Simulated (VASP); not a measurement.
# HfPbO3 (Pm-3m) in VASP: a series of runs, part 2 of 2

VASP 6.6.1.

## 3. Relaxation of cell and atoms, r2SCAN

This run uses another cell than the first one, of 14.35 Å³/atom.

Contents of POSCAR:

```
HfPbO3
1.0
    4.1554810000      0.0000000000      0.0000000000
    0.0000000000      4.1554810000      0.0000000000
    0.0000000000      0.0000000000      4.1554810000
Hf Pb O
1 1 3
Direct
    0.5000000000      0.5000000000      0.5000000000
    0.0000000000      0.0000000000      0.0000000000
    0.0000000000      0.5000000000      0.5000000000
    0.5000000000      0.0000000000      0.5000000000
    0.5000000000      0.5000000000      0.0000000000
```

Contents of INCAR.step1:

```
SYSTEM = HfPbO3
PREC = Accurate ; ENCUT = 600
ISMEAR = 0 ; SIGMA = 0.02
LREAL = .False. ; LASPH = .True.
NELM = 60 ; GGA = PE
ALGO = Normal ; EDIFF = 1E-4
LWAVE = .True. ; LCHARG = .False.
```

Contents of INCAR.step2:

```
SYSTEM = HfPbO3
PREC = Accurate ; ENCUT = 600
EDIFF = 1E-7 ; ISMEAR = 0
SIGMA = 0.02 ; LREAL = .False.
LASPH = .True. ; NELM = 60
ALGO = Normal ; ISIF = 3
LWAVE = .False. ; LCHARG = .False.
METAGGA = R2SCAN ; LMIXTAU = .True.
IBRION = 2 ; NSW = 100
EDIFFG = -0.005 ; ISTART = 1
```

Contents of KPOINTS:

```
regular mesh
0
Gamma
  6 6 6
  0 0 0
```

Potentials or basis: VASP PAW PBE potentials, release 64 (Hf_pv, Pb_d, O).

Started as:

```
> cat potpaw_PBE.64/Hf_pv/POTCAR potpaw_PBE.64/Pb_d/POTCAR potpaw_PBE.64/O/POTCAR > POTCAR
> cp INCAR.step1 INCAR
> mpirun -np 1 vasp_std > vasp.out
> cp INCAR.step2 INCAR
> mpirun -np 1 vasp_std > vasp.out
```

OUTCAR:

```text
SYSTEM = HfPbO3
   PREC = Accurate
   ENCUT = 600
   EDIFF = 1E-7
   ISMEAR = 0
   LREAL = .False.
   LASPH = .True.
   NELM = 60
   ISIF = 3
   METAGGA = R2SCAN
   IBRION = 2
   NSW = 100
   EDIFFG = -0.005
   ISTART = 1

 ion  position               nearest neighbor table
   1  0.500  0.500  0.500-   3 2.08   4 2.08   5 2.08   5 2.08   4 2.08   3 2.08   2 3.60   2 3.60
                             2 3.60   2 3.60   2 3.60   2 3.60   2 3.60   2 3.60
   2  0.000  0.000  0.000-   3 2.94   4 2.94   5 2.94   3 2.94   4 2.94   3 2.94   5 2.94   3 2.94
                             4 2.94   5 2.94   4 2.94   5 2.94   1 3.60   1 3.60   1 3.60   1 3.60
   3  0.000  0.500  0.500-   1 2.08   1 2.08   2 2.94   2 2.94   2 2.94   2 2.94
   4  0.500  0.000  0.500-   1 2.08   1 2.08   2 2.94   2 2.94   2 2.94   2 2.94
   5  0.500  0.500  0.000-   1 2.08   1 2.08   2 2.94   2 2.94   2 2.94   2 2.94

  LATTYP: Found a simple cubic cell.
 ALAT       =     4.1554810000

  Lattice vectors:

 A1 = (   4.1554810000,   0.0000000000,   0.0000000000)
 A2 = (   0.0000000000,   4.1554810000,   0.0000000000)
 A3 = (   0.0000000000,   0.0000000000,   4.1554810000)

Analysis of symmetry for initial positions (statically):
=====================================================================
 Subroutine PRICEL returns:
 Original cell was already a primitive cell.

 Routine SETGRP: Setting up the symmetry group for a
 simple cubic supercell.

 Subroutine GETGRP returns: Found 48 space group operations
 (whereof 48 operations were pure point group operations)
 out of a pool of 48 trial point group operations.

The static configuration has the point symmetry O_h .

Analysis of symmetry for dynamics (positions and initial velocities):
=====================================================================
 Subroutine PRICEL returns:
 Original cell was already a primitive cell.

 Routine SETGRP: Setting up the symmetry group for a
 simple cubic supercell.

 Subroutine GETGRP returns: Found 48 space group operations
[... 114 lines left out ...]
   PSTRESS=    0.0 pullay stress
   NELECT =      42.0000    total number of electrons
   NUPDOWN=      -1.0000    fix difference up-down
   EMIN   =  10.00;   EMAX   =-10.00  energy-range for DOS
   EFERMI =   0.00;   METHOD = LEGACY
   ISMEAR =     0;   SIGMA  =   0.02  broadening in eV -4-tet -1-fermi 0-gaus
   EFERMI_NEDOS =   21; number of points for ismear=-14 and -15
   IALGO  =     38    algorithm
   IMIX   =      4    mixing-type and parameters
     AMIX     =   0.40;   BMIX     =  1.00
     AMIX_MAG =   1.60;   BMIX_MAG =  1.00
  volume/ion in A,a.u.               =      14.35        96.85
  Fermi-wavevector in a.u.,A,eV,Ry     =   1.369420  2.587828 25.515152  1.875311
  Thomas-Fermi vector in A             =   2.495297
   LORBIT       =      0    0 simple, 1 ext, 2 COOP (PROOUT), +10 PAW based schemes
   METAGGA = R2SCAN    functional components
   LHFCALC =     F    Hartree Fock is set to
   AEXX    =    0.0000 exact exchange contribution
   IVDW    =     0    specifies the selected vdW correction
   LEPSILON=     F    determine dielectric tensor
   LRPA    =     F    only Hartree local field effects (RPA)
 conjugate gradient relaxation of ions
 non-spin polarized calculation
 Gauss-broadening in eV      SIGMA  =   0.02
  energy-cutoff  :      600.00
  volume of cell :       71.76
 maximum number of plane-waves:      2440
 NGX is ok and might be reduce to    36
   NGX = 17   NGY = 17   NGZ = 17

--------------------------------------- Ionic step        1  -------------------------------------------

 number of electron      41.9999996 magnetization

 Free energy of the ion-electron system (eV)
  ---------------------------------------------------
  ext. energy  EPLUGINS =         0.00000000
  ---------------------------------------------------
  free energy    TOTEN  =      -133.32772255 eV

  energy without entropy =     -133.32772255  energy(sigma->0) =     -133.32772255

------------------------ aborting loop because EDIFF is reached ----------------------------------------

  FORCE on cell =-STRESS in cart. coord.  units (eV):
  Direction    XX          YY          ZZ          XY          YZ          ZX
  --------------------------------------------------------------------------------------
  -------------------------------------------------------------------------------------
  Total       -2.1438475     -2.1438475     -2.1438475     -0.0000000     -0.0000000     -0.0000000
  in kB      -47.8674805    -47.8674805    -47.8674805     -0.0000000     -0.0000000     -0.0000000
  external PRESSURE =     -47.8674805 kB  Pullay stress =       0.0000000 kB
[... 65 lines left out ...]
--------------------------------------- Ionic step        3  -------------------------------------------

 number of electron      41.9999990 magnetization

 Free energy of the ion-electron system (eV)
  ---------------------------------------------------
  ext. energy  EPLUGINS =         0.00000000
  ---------------------------------------------------
  free energy    TOTEN  =      -133.35803157 eV

  energy without entropy =     -133.35803157  energy(sigma->0) =     -133.35803157

 E-fermi :   4.0402     XC(G=0): -11.7461

 val. band max:        3.9395163848   @ k =   0.5000   0.0000   0.0000
 cond. band min:       6.8819563493   @ k =   0.5000   0.0000   0.0000
 fundamental gap:      2.9424399644
 Fermi energy:         4.0401850973

 k-point     1 :       0.0000    0.0000    0.0000
  band No.  band energies     occupation
      1     -25.6627      2.00000
      2     -25.6627      2.00000
      3     -25.6627      2.00000
      4     -14.2286      2.00000
      5     -13.5020      2.00000
      6     -13.5020      2.00000
[... 581 lines left out ...]
  FREE ENERGIE OF THE ION-ELECTRON SYSTEM (eV)
  ---------------------------------------------------
  free  energy   TOTEN  =      -133.3580315681 eV

  energy  without entropy=     -133.3580315681  energy(sigma->0) =     -133.35803157

 reached required accuracy - stopping structural energy minimisation
```

OUTCAR.step1:

```text
SYSTEM = HfPbO3
   PREC = Accurate
   ENCUT = 600
   ISMEAR = 0
   LREAL = .False.
   LASPH = .True.
[... 788 lines left out ...]
      0.00000      2.07774      2.07774         0.000000      0.000000      0.000000
      2.07774      0.00000      2.07774         0.000000      0.000000      0.000000
      2.07774      2.07774      0.00000         0.000000      0.000000      0.000000
 -----------------------------------------------------------------------------------
    total drift:                                0.000000      0.000000      0.000000

  FREE ENERGIE OF THE ION-ELECTRON SYSTEM (eV)
  ---------------------------------------------------
  free  energy   TOTEN  =       -41.0964945515 eV

  energy  without entropy=      -41.0964945515  energy(sigma->0) =      -41.09649455
```

Run time: 31 min. Hardware: 1 thread of Intel Xeon 8259CL, shared host; peak memory 0.23 GiB.

Results:

| Item | Value |
| --- | --- |
| Free energy | -133.3580 eV |
| Relaxed volume | 13.96 Å³/atom |
| Relaxed cell | a = 4.117 Å, b = 4.117 Å, c = 4.117 Å, α = 90.00°, β = 90.00°, γ = 90.00° |
| Space group after relaxing (to 0.1 Å) | Pm-3m (No. 221) |
| Energy gained by relaxing | 6.1 meV/atom |
| Ionic steps | 3 |
| Pressure after relaxing | 0.0 GPa |
| Band gap on the k mesh | 2.94 eV |

The path:
```
step  energy change (eV)  largest force (eV/Å)  pressure (GPa)  volume (Å³)
   1              0.0000                0.0000           -4.79        71.76
   2              0.0198                0.0000            6.99        67.40
   3             -0.0303                0.0000            0.03        69.79
```

Final structure:
```
CELL_PARAMETERS angstrom
4.11723 0.00000 0.00000
0.00000 4.11723 0.00000
0.00000 0.00000 4.11723
ATOMIC_POSITIONS crystal
Hf 0.50000 0.50000 0.50000
Pb 0.00000 0.00000 0.00000
O 0.00000 0.50000 0.50000
O 0.50000 0.00000 0.50000
O 0.50000 0.50000 0.00000
```

Caveat: the PAW data sets were made with another functional, which shifts forces and pressure a little; spin-orbit coupling is left out, which moves the levels of the heavy elements.
